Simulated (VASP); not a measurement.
# ScB107N108 (a cell with a defect) in VASP: single point with PBE

Aim: the single point of ScB107N108 (a cell with a defect) with PBE.

Program: VASP 6.6.1. These are calculated values, not measurements. Logs are shortened: lines on timing, memory, paths and dates and some standing lists are left out, and cuts for length are marked.

## 1. The cell of the first run

The cell holds a defect, 216 atoms: a = 10.872 Å, b = 10.872 Å, c = 10.872 Å, α = 90.00°, β = 90.00°, γ = 90.00°.

## 2. Single point, PBE

INCAR

```
SYSTEM = ScB107N108
PREC = Accurate
ENCUT = 520
EDIFF = 1E-6
ISMEAR = -1
SIGMA = 0.01
LREAL = Auto
LASPH = .True.
NELM = 120
ALGO = Normal
ISIF = 2
LWAVE = .False.
LCHARG = .True.
GGA = PE
LELF = .True.
LVHAR = .True.
NBANDS = 550
GGA_COMPAT = .False.
NCORE = 4
```

KPOINTS

```
Automatic mesh
0
Gamma
  1 1 1
  0.25 0.25 0.25
```

POSCAR

```
ScB107N108
1.0
   10.8723311531      0.0000000000      0.0000000000
    0.0000000000      0.0000000000    -10.8723311531
    0.0000000000     10.8723311531      0.0000000000
B N Sc
107 108 1
Direct
   -0.0000550789     -0.0001594699      0.0003932746
   -0.0000554682      0.1663216152      0.1668742734
    0.1664256253     -0.0001590965      0.1668738955
    0.1665444827      0.1664407166      0.0002742227
   -0.0000557919     -0.0001592665      0.3333553528
   -0.0003506458      0.1660890259      0.4998905760
[... 208 lines left out ...]
    0.9166042536      0.9165000249      0.9171525710
    0.4999506670      0.4998225152      0.6668827333
```

Potentials or basis: VASP PAW PBE potentials, release 64 (B, N, Sc_sv).

On the command line:

```sh
$ cat potpaw_PBE.64/B/POTCAR potpaw_PBE.64/N/POTCAR potpaw_PBE.64/Sc_sv/POTCAR > POTCAR
$ mpirun -np 4 vasp_std > vasp.out
```

OUTCAR:

```text
SYSTEM = ScB107N108
   PREC = Accurate
   ENCUT = 520
   EDIFF = 1E-6
   ISMEAR = -1
   LREAL = Auto
   LASPH = .True.
   NELM = 120
   ISIF = 2
   GGA = PE

 ion  position               nearest neighbor table
   1  1.000  1.000  0.000- 133 1.57 182 1.57 215 1.57 116 1.57
   2  1.000  0.166  0.167- 108 1.57 182 1.57 109 1.57 183 1.57
   3  0.166  1.000  0.167- 133 1.57 108 1.57 135 1.57 110 1.57
   4  0.167  0.166  0.000- 110 1.57 109 1.57 116 1.57 119 1.57
   5  1.000  1.000  0.333- 207 1.57 108 1.57 137 1.57 186 1.57
   6  1.000  0.166  0.500- 186 1.56 113 1.57 187 1.57 112 1.57
[... 207 lines left out ...]
 214  0.917  0.750  0.750-  34 1.57  33 1.57 106 1.57 107 1.57
 215  0.917  0.917  0.917-  82 1.56  34 1.56  99 1.57   1 1.57
 216  0.500  0.500  0.667- 166 1.89 160 1.89 165 1.89 163 1.89  59 2.63  92 2.63  57 2.63  55 2.63
                            93 2.63  58 2.63  89 2.63  70 2.63 104 2.63  54 2.63  68 2.63  66 2.63

  LATTYP: Found a simple cubic cell.
 ALAT       =    10.8723311531

  Lattice vectors:

 A1 = (  10.8723311531,   0.0000000000,   0.0000000000)
 A2 = (   0.0000000000,   0.0000000000, -10.8723311531)
 A3 = (   0.0000000000,  10.8723311531,   0.0000000000)

Analysis of symmetry for initial positions (statically):
=====================================================================
 Subroutine PRICEL returns:
 Original cell was already a primitive cell.

 Routine SETGRP: Setting up the symmetry group for a
 simple cubic supercell.

 Subroutine GETGRP returns: Found  2 space group operations
 (whereof  1 operations were pure point group operations)
 out of a pool of 48 trial point group operations.

The static configuration has the point symmetry C_1 .
 The point group associated with its full space group is C_1h.

Analysis of symmetry for dynamics (positions and initial velocities):
=====================================================================
 Subroutine PRICEL returns:
 Original cell was already a primitive cell.

 Routine SETGRP: Setting up the symmetry group for a
 simple cubic supercell.

 Subroutine GETGRP returns: Found  2 space group operations
 (whereof  1 operations were pure point group operations)
 out of a pool of 48 trial point group operations.

The dynamic configuration has the point symmetry C_1 .
 The point group associated with its full space group is C_1h.

[... 172 lines left out ...]
   EDIFFG = 0.1E-04   stopping-criterion for IOM
   NSW    =      0    number of steps for IOM
   IBRION =     -1    ionic relax: 0-MD 1-quasi-New 2-CG
   NFREE  =      0    steps in history (QN), initial steepest desc. (CG)
   ISIF   =      2    stress and relaxation
   ISYM   =      2    0-nonsym 1-usesym 2-fastsym
   POTIM  = 0.5000    time-step for ionic-motion
   TEBEG  =    0.0;   TEEND  =   0.0 temperature during run
   PSTRESS=    0.0 pullay stress
   NELECT =     872.0000    total number of electrons
   NUPDOWN=      -1.0000    fix difference up-down
   EMIN   =  10.00;   EMAX   =-10.00  energy-range for DOS
   EFERMI =   0.00;   METHOD = LEGACY
   ISMEAR =    -1;   SIGMA  =   0.01  broadening in eV -4-tet -1-fermi 0-gaus
   EFERMI_NEDOS =   21; number of points for ismear=-14 and -15
   IALGO  =     38    algorithm
   IMIX   =      4    mixing-type and parameters
     AMIX     =   0.40;   BMIX     =  1.00
     AMIX_MAG =   1.60;   BMIX_MAG =  1.00
  volume/ion in A,a.u.               =       5.95        40.15
  Fermi-wavevector in a.u.,A,eV,Ry     =   1.438548  2.718461 28.156168  2.069420
  Thomas-Fermi vector in A             =   2.557502
   LORBIT       =      0    0 simple, 1 ext, 2 COOP (PROOUT), +10 PAW based schemes
   GGA     = PE    functional components
   LHFCALC =     F    Hartree Fock is set to
   AEXX    =    0.0000 exact exchange contribution
   IVDW    =     0    specifies the selected vdW correction
   LEPSILON=     F    determine dielectric tensor
   LRPA    =     F    only Hartree local field effects (RPA)
 non-spin polarized calculation
  energy-cutoff  :      520.00
  volume of cell :     1285.19
 maximum number of plane-waves:     34556
 NGX is ok and might be reduce to    84
   NGX = 41   NGY = 41   NGZ = 41

 number of electron     871.9999902 magnetization

 Free energy of the ion-electron system (eV)
  ---------------------------------------------------
  ext. energy  EPLUGINS =         0.00000000
  ---------------------------------------------------
  free energy    TOTEN  =     -1878.39027620 eV

  energy without entropy =    -1878.39027620  energy(sigma->0) =    -1878.39027620

 E-fermi :   7.5465     XC(G=0): -12.8096

 val. band max:        7.2321300997   @ k =  -0.2500   0.2500   0.2500
 cond. band min:      12.2409450737   @ k =   0.2500  -0.2500   0.2500
 fundamental gap:      5.0088149739
 Fermi energy:         7.5464997576

 k-point     1 :       0.2500    0.2500    0.2500
  band No.  band energies     occupation
      1     -39.0618      2.00000
      2     -18.2578      2.00000
      3     -18.2577      2.00000
      4     -18.2576      2.00000
      5     -12.6340      2.00000
      6     -12.2038      2.00000
[... 1342 lines left out ...]
    447      13.4758      0.00000
    448      13.9251      0.00000
 [bands above 448 left out]

------------------------ aborting loop because EDIFF is reached ----------------------------------------

  FORCE on cell =-STRESS in cart. coord.  units (eV):
  Direction    XX          YY          ZZ          XY          YZ          ZX
  --------------------------------------------------------------------------------------
  -------------------------------------------------------------------------------------
  Total       35.2755097     35.2755097     35.2735570      0.0031679      0.0079896      0.0079896
  in kB       43.9760142     43.9760142     43.9735800      0.0039493      0.0099602      0.0099602
  external PRESSURE =      43.9752028 kB  Pullay stress =       0.0000000 kB

 VOLUME and BASIS-vectors are now :
 -----------------------------------------------------------------------------
  energy-cutoff  :      520.00
  volume of cell :     1285.19
      direct lattice vectors                 reciprocal lattice vectors
    10.872331153  0.000000000  0.000000000     0.091976595  0.000000000  0.000000000
     0.000000000  0.000000000-10.872331153     0.000000000  0.000000000 -0.091976595
     0.000000000 10.872331153  0.000000000     0.000000000  0.091976595  0.000000000

 POSITION                                       TOTAL-FORCE (eV/Angst)
 -----------------------------------------------------------------------------------
     10.87173      0.00428    -10.87060        -0.000672     -0.001512     -0.000730
     10.87173      1.81431     -1.80830        -0.000799     -0.000799     -0.001226
      1.80943      1.81431    -10.87060         0.000944     -0.000468      0.000202
      1.81073      0.00298     -1.80960         0.000729     -0.001912     -0.002421
     10.87172      3.62435    -10.87060        -0.000468      0.000944      0.000202
     10.86852      5.43498     -1.80577         0.002835      0.000574     -0.001807
[... 208 lines left out ...]
      9.96562      9.97159     -9.96449         0.000615     -0.000707     -0.001110
      5.43563      7.25057     -5.43424        -0.000465     -0.000465     -0.003123
 -----------------------------------------------------------------------------------
    total drift:                               -0.931590      0.869507     -0.055739

  FREE ENERGIE OF THE ION-ELECTRON SYSTEM (eV)
  ---------------------------------------------------
  free  energy   TOTEN  =     -1878.3902761991 eV

  energy  without entropy=    -1878.3902761991  energy(sigma->0) =    -1878.39027620
```

OSZICAR:

```text
N       E                     dE             d eps       ncg     rms          rms(c)
DAV:   1     0.442368800581E+04    0.44237E+04   -0.46635E+05  3300   0.157E+03
DAV:   2    -0.161800724502E+04   -0.60417E+04   -0.58110E+04  4004   0.363E+02
DAV:   3    -0.196943108395E+04   -0.35142E+03   -0.34575E+03  3942   0.964E+01
DAV:   4    -0.198659832133E+04   -0.17167E+02   -0.17121E+02  5312   0.256E+01
DAV:   5    -0.198673554558E+04   -0.13722E+00   -0.13678E+00  3944   0.181E+00    0.737E+01
DAV:   6    -0.188587037784E+04    0.10087E+03   -0.31297E+02  4248   0.238E+01    0.364E+01
DAV:   7    -0.188012661675E+04    0.57438E+01   -0.31984E+01  5024   0.986E+00    0.202E+01
DAV:   8    -0.187843930444E+04    0.16873E+01   -0.60719E+00  4048   0.346E+00    0.377E+00
DAV:   9    -0.187839779075E+04    0.41514E-01   -0.46011E-01  4656   0.143E+00    0.123E+00
DAV:  10    -0.187838668829E+04    0.11102E-01   -0.15679E-01  4192   0.550E-01    0.745E-01
DAV:  11    -0.187838977872E+04   -0.30904E-02   -0.18915E-02  4872   0.278E-01    0.165E-01
DAV:  12    -0.187839021245E+04   -0.43374E-03   -0.14626E-03  4912   0.750E-02    0.102E-01
DAV:  13    -0.187839024552E+04   -0.33069E-04   -0.21256E-04  3880   0.244E-02    0.597E-02
DAV:  14    -0.187839027412E+04   -0.28597E-04   -0.22790E-04  4432   0.218E-02    0.122E-02
DAV:  15    -0.187839027608E+04   -0.19614E-05   -0.12134E-05  4312   0.690E-03    0.133E-02
DAV:  16    -0.187839027620E+04   -0.11995E-06   -0.17836E-06  2546   0.229E-03
   1 F= -.18783903E+04 E0= -.18783903E+04  d E =-.286366E-13
```

Run time: 28 min. Hardware: 4 MPI ranks of Intel Xeon Platinum 8259CL at 2.50GHz (Skylake/Cascade Lake), shared host; peak memory 0.63 GiB.

What came out:

- Free energy: -1878.3903 eV
- Pressure: 4.4 GPa
- Largest force: 0.068 eV/Å
- Band gap on the k mesh: 5.01 eV

Caveat: the k points lie up to 0.58 Å⁻¹ apart.
